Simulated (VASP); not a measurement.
# Cu2SeS with TPSS + D2: from relaxation to properties, part 3 of 4

Wanted: the relaxed cell of Cu2SeS and its properties. The cell is invented: it takes the structure of a Materials Project entry for CuS (space group 216 there), with some of its atoms replaced by other elements, volume scaled by an estimate. It may not be a known or stable phase. Left out of this account: at least 1 further run (core levels: core levels are not valid at this level).

VASP 6.6.1, plane waves and PAW; the level of theory is named at each step.

Still holding for the runs below: This run has no spin polarisation, although Cu can carry a moment. The k-mesh is coarse for a metal.

So far. Step 2 (Rough relaxation of the start cell): It ends with a largest force of 0.017 eV/Å and a pressure of -0.05 GPa. Step 3 (Full relaxation (TPSS + D2)): It ends with a largest force of 0.005 eV/Å and a pressure of -0.01 GPa. The relaxed cell has a = 3.663, c = 18.285 Å (conventional setting).

## 4. Density, ELF and potential (TPSS + D2)

Level of this step: TPSS with D2, no spin polarisation; plane waves and PAW (Se, Cu, S); invented cell (VASP).

A single point on the relaxed cell gives a clean self-consistent state, with density, ELF and potential written out.

INCAR

```
SYSTEM = Cu2SeS
PREC = Accurate
ENCUT = 400
EDIFF = 1E-06
NELM = 100
ISMEAR = -1
SIGMA = 0.05
LREAL = .FALSE.
ALGO = Normal
METAGGA = TPSS
IVDW = 10
LASPH = .TRUE.
NBANDS = 23
LORBIT = 11
LWAVE = .FALSE.
LCHARG = .TRUE.
ISIF = 2
LELF = .TRUE.
LVHAR = .TRUE.
```

POSCAR

```
Cu2SeS
1.0
    1.8315261893      1.0574321058      6.0951431611
   -1.8315261893      1.0574321058      6.0951431611
    0.0000000000     -2.1148642116      6.0951431611
Se Cu S
1 2 1
Direct
    0.0030123159      0.0030123159      0.0030123159
    0.1313189986      0.1313189986      0.1313189986
    0.6173115375      0.6173115375      0.6173115375
    0.4983571479      0.4983571479      0.4983571479
```

KPOINTS

```
Automatic mesh
0
Gamma
7 7 7
0 0 0
```

The projector-augmented-wave data sets are Se, Cu and S (PBE family, release 64).

The run is started by

```bash
$ mpirun -np 2 vasp_std
```

Log:

```text
[banner, memory and clock lines left out]
running    2 mpi-ranks, on    1 nodes
 distrk:  each k-point on    2 cores,    1 groups
 distr:  one band on    1 cores,    2 groups

 POSCAR found type information on POSCAR SeCuS
 POSCAR found :  3 types and       4 ions
 [... a notice as in an earlier step ...]

 LDA part: xc-table for (None), standard interpolation
|                                                                             |
|           W    W    AA    RRRRR   N    N  II  N    N   GGGG   !!!           |
|           W    W   A  A   R    R  NN   N  II  NN   N  G    G  !!!           |
|           W    W  A    A  R    R  N N  N  II  N N  N  G       !!!           |
|           W WW W  AAAAAA  RRRRR   N  N N  II  N  N N  G  GGG   !            |
|           WW  WW  A    A  R   R   N   NN  II  N   NN  G    G                |
|           W    W  A    A  R    R  N    N  II  N    N   GGGG   !!!           |
|                                                                             |
|     The number of bands has been changed from the values supplied in        |
|     The orbitals not found in the WAVECAR file will be initialized with     |
|     random numbers, which is usually adequate. For correlated               |
|     calculations, however, you should redo the groundstate calculation.     |
|     I found NBANDS = 23. Now, NBANDS = 24.                                  |
|                                                                             |

 POSCAR, INCAR and KPOINTS ok, starting setup
 FFT: planning ... GRIDC
 FFT: planning ... GRID_SOFT
 FFT: planning ... GRID
 WAVECAR not read
 entering main loop
       N       E                     dE             d eps       ncg     rms          rms(c)
DAV:   1     0.196385589248E+03    0.19639E+03   -0.12945E+04  2112   0.150E+03
DAV:   2    -0.259259245304E+02   -0.22231E+03   -0.21017E+03  2120   0.312E+02
DAV:   3    -0.453489509932E+02   -0.19423E+02   -0.18547E+02  2952   0.110E+02
DAV:   4    -0.460995675608E+02   -0.75062E+00   -0.74912E+00  2528   0.203E+01
DAV:   5    -0.461294235344E+02   -0.29856E-01   -0.29839E-01  3024   0.385E+00    0.167E+01
DAV:   6    -0.475097900365E+02   -0.13804E+01   -0.49041E+01  2792   0.177E+02    0.122E+01
DAV:   7    -0.441493207892E+02    0.33605E+01   -0.12357E+01  2752   0.110E+02    0.309E+00
DAV:   8    -0.443050844161E+02   -0.15576E+00   -0.18760E+00  3480   0.383E+01    0.337E+00
DAV:   9    -0.442140846439E+02    0.91000E-01   -0.41074E-01  3416   0.312E+01    0.156E+00
DAV:  10    -0.442054646067E+02    0.86200E-02   -0.10483E-01  3512   0.947E+00    0.515E-01
DAV:  11    -0.442063481135E+02   -0.88351E-03   -0.15995E-02  3392   0.215E+00    0.323E-01
DAV:  12    -0.442049180763E+02    0.14300E-02   -0.32568E-03  3064   0.670E-01    0.117E-01
DAV:  13    -0.442048142150E+02    0.10386E-03   -0.19055E-03  2656   0.312E-01    0.747E-02
DAV:  14    -0.442047997538E+02    0.14461E-04   -0.22212E-04  3128   0.225E-01    0.309E-02
DAV:  15    -0.442047968908E+02    0.28630E-05   -0.59853E-05  3232   0.135E-01    0.425E-03
DAV:  16    -0.442047996277E+02   -0.27369E-05   -0.45099E-06  2416   0.311E-02    0.273E-03
DAV:  17    -0.442048003126E+02   -0.68489E-06   -0.52960E-07  1744   0.148E-02
   1 F= -.45812675E+02 E0= -.45801181E+02  d E =-.229887E-01
```

It took 3.2 min on 2 MPI ranks of Intel Xeon 6975P-C (Granite Rapids), shared host; peak memory 0.42 GiB; 6.3 min of CPU time.

OUTCAR, selected parts (step 4):

```text
  LATTYP: Found a trigonal (rhomboedric) cell.
 ALAT       =     6.4516215787
 COS(alpha) =     0.8388172763

The static configuration has the point symmetry C_3v.

 Found     44 irreducible k-points:

   k-points           NKPTS =     44   k-points in BZ     NKDIM =     44   number of bands    NBANDS=     24

   ENCUT  =  400.0 eV  29.40 Ry    5.42 a.u.  10.52 10.52 10.52*2*pi/ulx,y,z

   NELECT =      34.0000    total number of electrons

 E-fermi :   4.5602

 k-point     1 :       0.0000    0.0000    0.0000
  band No.  band energies     occupation
    ...
      9       1.7232      2.00000
     10       1.7232      2.00000
     11       1.8735      2.00000
     12       1.8735      2.00000
     13       1.9535      2.00000
     14       4.7375      0.05600
     15       4.7375      0.05600
     16       5.7764      0.00000
     17       5.9522      0.00000
     18       5.9522      0.00000
    ...

 k-point     2 :       0.1429   -0.0000    0.0000
  band No.  band energies     occupation
    ...
     11       1.8110      2.00000
     12       1.8575      2.00000
     13       2.0286      2.00000
     14       3.8617      2.00000
     15       4.4983      1.54998
     16       4.8772      0.00352
     17       5.5291      0.00000
     18       5.5308      0.00000
     19       8.9934      0.00000
     20      10.2243      0.00000
    ...

  Edisp (eV):   -1.60788

  Total       0.01049     0.01049     0.01568     0.00000     0.00000     0.00000
  in kB       0.23727     0.23727     0.35466     0.00000     0.00000     0.00000
  external pressure =        0.28 kB  Pullay stress =        0.00 kB

  energy-cutoff  :      400.00
  volume of cell :       70.83
      direct lattice vectors                 reciprocal lattice vectors
     1.831526189  1.057432106  6.095143161     0.272996369  0.157614532  0.054688352
    -1.831526189  1.057432106  6.095143161    -0.272996369  0.157614532  0.054688352
     0.000000000 -2.114864212  6.095143161     0.000000000 -0.315229064  0.054688352

 POSITION                                       TOTAL-FORCE (eV/Angst)
 -----------------------------------------------------------------------------------
      0.00000      0.00000      0.05508         0.000000      0.000000      0.003688
      0.00000      0.00000      2.40122         0.000000     -0.000000      0.000772
      0.00000      0.00000     11.28781         0.000000     -0.000000     -0.001026
      0.00000      0.00000      9.11267         0.000000     -0.000000     -0.003433
 -----------------------------------------------------------------------------------
    total drift:                               -0.000000     -0.000005      0.002681

  FREE ENERGIE OF THE ION-ELECTRON SYSTEM (eV)
  ---------------------------------------------------
  free  energy   TOTEN  =       -45.8126754087 eV

  energy  without entropy=      -45.7896866788  energy(sigma->0) =      -45.80118104

[... 4 parts as in an earlier step ...]

[... 7 further parts left out ...]
```

Numbers from this step:

```yaml
scf_cycles: 17
bands: 24
pressure: 0.02764 GPa
```

Valence electrons inside each PAW sphere by angular momentum. Sphere charges, by row:

```tsv
atom	s (e)	p (e)	d (e)	tot (e)
Se1	1.449	2.356	0.065	3.87
Cu2	0.427	0.47	9.168	10.06
Cu3	0.438	0.458	9.167	10.06
S4	1.32	2.399	0	3.718
```

ELF in the ac plane of the conventional cell at fractional y = 0.000, with atoms of Se and Cu and S within 0.2 Å of it. It is the smooth field of the valence electrons, not physical close to the nuclei.

Ten even steps from '0' (0.01) to '9' (0.82), each cell a mean:
```
89997321248998
66532211123456
00011233321000
00124677764200
00124455543200
00011222221100
00012344432100
11236788875321
00124677753210
00122222222110
66543100024566
68997311258997
78996311247998
66532111123456
00012345431000
00136788875200
00134556554210
00012222221100
00012233321100
11124677763211
00123677752200
11122222222211
88764200025678
78998521369998
```
Columns run along a (3.7 Å), rows up along c (18.3 Å), edges of the conventional cell, whose origin can differ from the input's. Atoms in or near the plane, at fractional coordinates: Se at (0.00, 0.00), Cu at (0.00, 0.13), Cu at (0.00, 0.62), S at (0.00, 0.50).

Valence density in the ac plane of the conventional cell at fractional y = 0.000, with atoms of Se and Cu and S within 0.2 Å of it. It is the smooth field of the valence electrons, not physical close to the nuclei.

Ten steps, logarithmic in the rise over the least value, from '0' (0 e/Å³) to '9' (12 e/Å³), each cell a mean:
```
33432221223343
22111111111122
00000111110000
00011223221000
00012233321100
00001112110000
00000111110000
11112222221111
88532222222468
98632111112479
43321000001234
34432111123444
44432222223444
22211111111122
00000111110000
00011233221100
00012233321100
00001122211000
00000111110000
43222222222223
99632222222479
77421110112357
33321000011233
23432111123443
```
Columns run along a (3.7 Å), rows up along c (18.3 Å), edges of the conventional cell, whose origin can differ from the input's. Atoms in or near the plane, at fractional coordinates: Se at (0.00, 0.00), Cu at (0.00, 0.13), Cu at (0.00, 0.62), S at (0.00, 0.50).

Electrostatic potential energy in the ac plane of the conventional cell at fractional y = 0.000, with atoms of Se and Cu and S within 0.2 Å of it. With pseudopotentials it is smooth inside the atoms' cores, unlike the true potential.

Values in eV, 24 rows by 14 columns, each cell a mean:
```
-37 -38 -29 -11  -2   0   1   1   1   0  -4 -17 -34 -38
 -1   0   1   2   2   1   1   0   1   1   2   2   1   0
  5   5   4   4   4   3   3   2   3   3   4   4   5   5
  5   5   4   3   2   0  -1  -2  -1   1   3   4   4   5
  5   4   4   3   1  -1  -3  -3  -2   0   2   3   4   5
  5   5   4   4   3   2   1   1   1   2   3   4   4   5
  5   5   4   4   4   3   2   2   2   3   4   4   4   4
 -1   0   1   2   1  -1  -2  -2  -2   0   1   2   1   0
-40 -35 -23  -9  -1   0  -1  -1  -1   0  -3 -14 -28 -37
-44 -40 -27 -11   0   2   3   3   3   2  -2 -16 -33 -42
-13 -10  -3   1   3   4   4   4   4   4   2   0  -6 -11
-48 -46 -35 -11  -1   2   3   3   3   1  -3 -18 -41 -47
-45 -41 -29  -8  -1   0   0   0   0   0  -3 -14 -35 -43
 -1   0   2   2   3   2   2   1   2   2   3   2   1   0
  5   5   4   4   4   3   2   2   2   3   4   4   5   5
  5   4   4   3   1  -1  -2  -3  -2   0   2   3   4   5
  5   4   4   3   1  -2  -3  -4  -3  -1   1   3   4   4
  5   4   4   3   2   1   0   0   0   1   3   4   4   5
  4   4   4   4   4   3   3   3   3   3   4   4   4   4
-11  -8  -3   1   2   1   0  -1   0   1   1   0  -5  -9
-47 -43 -30 -13  -1   0   0   0   0   0  -4 -20 -36 -45
-32 -28 -17  -5   1   3   4   4   4   2   0  -9 -22 -30
-16 -12  -5   0   2   4   4   5   4   3   1  -2  -8 -14
-31 -41 -42 -18  -2   2   3   3   3   1  -6 -28 -45 -37
```
Columns run along a (3.7 Å; values clipped at the 3rd and 97th percentile), rows up along c (18.3 Å), edges of the conventional cell, whose origin can differ from the input's. Atoms in or near the plane, at fractional coordinates: Se at (0.00, 0.00), Cu at (0.00, 0.13), Cu at (0.00, 0.62), S at (0.00, 0.50).

In this run the pressure is 0.03 GPa, small enough to go on; single stress components reach 0.04 GPa.

## 5. Band structure (TPSS + D2)

Levels along the symmetry lines show where the bands peak and cross; KPOINTS_OPT computes them in the converged potential.

Edit INCAR of step 4 so:

```diff
@@ -12,8 +12,6 @@
 LASPH = .TRUE.
-NBANDS = 23
+NBANDS = 31
 LORBIT = 11
 LWAVE = .FALSE.
-LCHARG = .TRUE.
-ISIF = 2
-LELF = .TRUE.
-LVHAR = .TRUE.
+LCHARG = .FALSE.
+KPAR = 2
```

POSCAR is that of step 4.

KPOINTS is that of step 4.

KPOINTS_OPT

```
Line mode
16
Line-mode
Reciprocal
  0.00000000   0.00000000   0.00000000 GAMMA
  0.50000000   0.00000000   0.00000000 L

  0.50000000   0.00000000   0.00000000 L
  0.50000000   0.18673198  -0.18673198 B1

  0.81326802   0.50000000   0.18673198 B
  0.50000000   0.50000000   0.50000000 Z

  0.50000000   0.50000000   0.50000000 Z
  0.00000000   0.00000000   0.00000000 GAMMA

  0.00000000   0.00000000   0.00000000 GAMMA
  0.34336599   0.00000000  -0.34336599 X

  0.65663401   0.34336599   0.00000000 Q
  0.50000000   0.50000000   0.00000000 F

  0.50000000   0.50000000   0.00000000 F
  0.65663401   0.65663401   0.18673198 P1

  0.65663401   0.65663401   0.18673198 P1
  0.50000000   0.50000000   0.50000000 Z

  0.50000000   0.00000000   0.00000000 L
  0.81326802   0.34336599   0.34336599 P
```

The run is started by

```bash
$ mpirun -np 2 vasp_std
```

Log:

```text
[... set-up lines as in an earlier step ...]
 entering main loop
       N       E                     dE             d eps       ncg     rms          rms(c)
DAV:   1     0.208708839048E+03    0.20871E+03   -0.12205E+04  2751   0.116E+03
DAV:   2    -0.218263004569E+02   -0.23054E+03   -0.20973E+03  2861   0.270E+02
DAV:   3    -0.452773593160E+02   -0.23451E+02   -0.22096E+02  3336   0.964E+01
DAV:   4    -0.461051184037E+02   -0.82776E+00   -0.82405E+00  3410   0.182E+01
DAV:   5    -0.461294885901E+02   -0.24370E-01   -0.24364E-01  3593   0.305E+00    0.167E+01
DAV:   6    -0.475502093994E+02   -0.14207E+01   -0.31001E+01  3787   0.137E+02    0.123E+01
DAV:   7    -0.441857512079E+02    0.33645E+01   -0.10311E+01  3640   0.864E+01    0.296E+00
DAV:   8    -0.442993457034E+02   -0.11359E+00   -0.13584E+00  4365   0.286E+01    0.337E+00
DAV:   9    -0.442107940666E+02    0.88552E-01   -0.32732E-01  4269   0.236E+01    0.157E+00
DAV:  10    -0.442071891215E+02    0.36049E-02   -0.73750E-02  4460   0.611E+00    0.490E-01
DAV:  11    -0.442065342373E+02    0.65488E-03   -0.11238E-02  4287   0.115E+00    0.352E-01
DAV:  12    -0.442049091796E+02    0.16251E-02   -0.28098E-03  4106   0.594E-01    0.959E-02
DAV:  13    -0.442048090259E+02    0.10015E-03   -0.12042E-03  3887   0.255E-01    0.763E-02
DAV:  14    -0.442047946406E+02    0.14385E-04   -0.12384E-04  3165   0.688E-02    0.111E-02
DAV:  15    -0.442047987358E+02   -0.40952E-05   -0.18751E-05  3949   0.777E-02    0.533E-03
DAV:  16    -0.442047997193E+02   -0.98342E-06   -0.10919E-06  2395   0.150E-02
   1 F= -.45812675E+02 E0= -.45801181E+02  d E =-.229885E-01
 Start KPOINTS_OPT (optional k-point list driver)
k-point batch [1-44\144]
       N       E                     dE             ncg
DAV:   1     0.121095319952E+05   -0.22994E+05     2757
DAV:   2     0.173855761662E+04   -0.10371E+05     2840
DAV:   3     0.542014559786E+03   -0.11965E+04     3277
DAV:   4     0.497461480156E+03   -0.44553E+02     3251
DAV:   5     0.496138405355E+03   -0.13231E+01     3568
DAV:   6     0.496080279578E+03   -0.58126E-01     3379
DAV:   7     0.496076955153E+03   -0.33244E-02     3866
DAV:   8     0.496076847959E+03   -0.10719E-03     2721
DAV:   9     0.496076842650E+03   -0.53089E-05     2267
DAV:  10     0.496076842347E+03   -0.30297E-06     2092
[...]
k-point batch [133-144\144]
       N       E                     dE             ncg
DAV:   1     0.290611246297E+05   -0.92723E+04      744
DAV:   2     0.262375456281E+05   -0.28236E+04      772
DAV:   3     0.259043579359E+05   -0.33319E+03      936
DAV:   4     0.258926848739E+05   -0.11673E+02      895
DAV:   5     0.258923395855E+05   -0.34529E+00      972
DAV:   6     0.258923241856E+05   -0.15400E-01      950
DAV:   7     0.258923233657E+05   -0.81994E-03     1070
DAV:   8     0.258923233555E+05   -0.10179E-04      767
DAV:   9     0.258923233549E+05   -0.54242E-06      626
```

Elapsed: 8.3 min, on 2 MPI ranks; peak memory 0.65 GiB; 17 min of CPU time.

OUTCAR, selected parts (step 5):

```text
   k-points           NKPTS =     44   k-points in BZ     NKDIM =     44   number of bands    NBANDS=     31

   NELECT =      34.0000    total number of electrons

 E-fermi :   4.5601

 k-point     1 :       0.0000    0.0000    0.0000
  band No.  band energies     occupation
    ...
      9       1.7231      2.00000
     10       1.7231      2.00000
     11       1.8733      2.00000
     12       1.8733      2.00000
     13       1.9534      2.00000
     14       4.7375      0.05600
     15       4.7375      0.05600
     16       5.7763      0.00000
     17       5.9522      0.00000
     18       5.9522      0.00000
    ...

  Edisp (eV):   -1.60788

  Total       0.02284     0.02284     0.02871     0.00000     0.00000     0.00000
  in kB       0.51668     0.51668     0.64944     0.00000     0.00000     0.00000
  external pressure =        0.56 kB  Pullay stress =        0.00 kB

 POSITION                                       TOTAL-FORCE (eV/Angst)
 -----------------------------------------------------------------------------------
      0.00000      0.00000      0.05508         0.000000     -0.000000      0.003817
      0.00000      0.00000      2.40122         0.000000      0.000000      0.000433
      0.00000      0.00000     11.28781         0.000000     -0.000000     -0.000659
      0.00000      0.00000      9.11267         0.000000     -0.000000     -0.003591
 -----------------------------------------------------------------------------------
    total drift:                                0.000000     -0.000005      0.002600

  FREE ENERGIE OF THE ION-ELECTRON SYSTEM (eV)
  ---------------------------------------------------
  free  energy   TOTEN  =       -45.8126748154 eV

  energy  without entropy=      -45.7896863531  energy(sigma->0) =      -45.80118058

[... 8 parts as in an earlier step ...]

[... 9 further parts left out ...]
```

Spin-orbit coupling is off here; it would split degenerate levels.

Numbers from this step:

```yaml
scf_cycles: 16
bands: 31
pressure: 0.05609 GPa
```

Electronic bands along the path, in eV, zero at the Fermi level; # counts the bands kept in this run:

```tsv
point	#12	#13	#14	#15	#16	#17	#18	#19
Γ	0.18	0.18	1.22	1.39	1.39	3.44	4.77	7.19
0.47 of the way	-1.48	-0.60	-0.36	0.46	0.54	5.16	5.71	6.45
L	-2.32	-1.41	-1.20	-0.95	-0.53	5.11	5.25	6.75
0.47 of the way	-2.17	-1.84	-1.74	-1.00	-0.69	6.13	6.45	7.01
B1	-2.34	-1.82	-1.63	-0.98	-0.66	5.09	5.45	7.39
jump to B	-2.34	-1.82	-1.63	-0.98	-0.66	5.09	5.45	7.39
0.47 of the way	-1.63	-1.20	-0.81	-0.33	-0.09	5.34	5.80	6.65
Z	-1.09	0.66	0.66	0.85	0.85	4.68	5.04	7.49
0.53 of the way	0.28	0.32	0.32	1.22	1.22	4.19	4.83	7.15
Γ	0.18	0.18	1.22	1.39	1.39	3.44	4.77	7.19
0.53 of the way	-1.92	-1.26	-1.07	-0.65	0.67	5.87	6.42	7.18
X	-2.26	-1.98	-1.60	-0.99	-0.67	4.95	6.24	6.72
jump to Q	-2.26	-1.98	-1.60	-0.99	-0.67	4.95	6.24	6.72
0.47 of the way	-2.45	-1.82	-1.39	-0.65	-0.19	4.32	5.49	6.20
F	-2.38	-1.65	-1.62	0.11	0.18	3.86	4.49	5.07
0.47 of the way	-2.35	-1.64	-1.58	0.01	0.16	3.91	4.60	5.11
P1	-2.25	-1.60	-1.47	-0.30	0.06	4.08	4.96	5.25
0.47 of the way	-1.41	-0.96	-0.57	-0.50	0.55	4.93	5.90	6.05
Z	-1.09	0.66	0.66	0.85	0.85	4.68	5.04	7.49
jump to L	-2.32	-1.41	-1.20	-0.95	-0.53	5.11	5.25	6.75
0.47 of the way	-2.29	-1.54	-1.17	-0.88	-0.29	4.69	5.47	6.01
P	-2.25	-1.60	-1.47	-0.30	0.06	4.08	4.96	5.25
```

Of the projections kept (Se, Cu, S), the largest for each band there, as a share of the weight inside these atoms' spheres; weight between the spheres isn't counted:

```tsv
point	#12	#13	#14	#15	#16	#17	#18	#19
Γ	Cu 0.53	Cu 0.53	Cu 0.49	Cu 0.46	Cu 0.46	Cu 0.41	Cu 0.62	Cu 0.77
L	Cu 0.94	Cu 0.79	Cu 0.81	Cu 0.67	Cu 0.56	Cu 0.81	Cu 0.58	Cu 0.45
B1	Cu 0.97	Cu 0.88	Cu 0.84	Cu 0.68	Cu 0.65	Cu 0.66	Cu 0.70	Cu 0.46
B	Cu 0.97	Cu 0.88	Cu 0.84	Cu 0.68	Cu 0.65	Cu 0.66	Cu 0.70	Cu 0.46
Z	Cu 0.82	Cu 0.57	Cu 0.57	Se 0.56	Se 0.56	Cu 0.60	Se 0.46	S 0.40
Γ	Cu 0.53	Cu 0.53	Cu 0.49	Cu 0.46	Cu 0.46	Cu 0.41	Cu 0.62	Cu 0.77
```

There is no gap at this level.

(Continued in part 4 of 4.)

[Lines on the potential files, build, host, timing and source positions are cut from VASP's logs without a mark.]

[Logs are printed without paths, hosts, clocks, repeated set-up lines and the standing remarks that a program may print on its own settings, such as how far it seeks lower states.]

[Hosts, paths, dates, database ids (printed as entryN), source tags and the programs' standing remarks are cut or masked in the printed files.]

[A measured line is paired with the nearest computed mode of its activity, which favours agreement.]

[In band tables of VASP the shares of atoms and orbitals are scaled to a sum of 1 inside the atoms' spheres.]
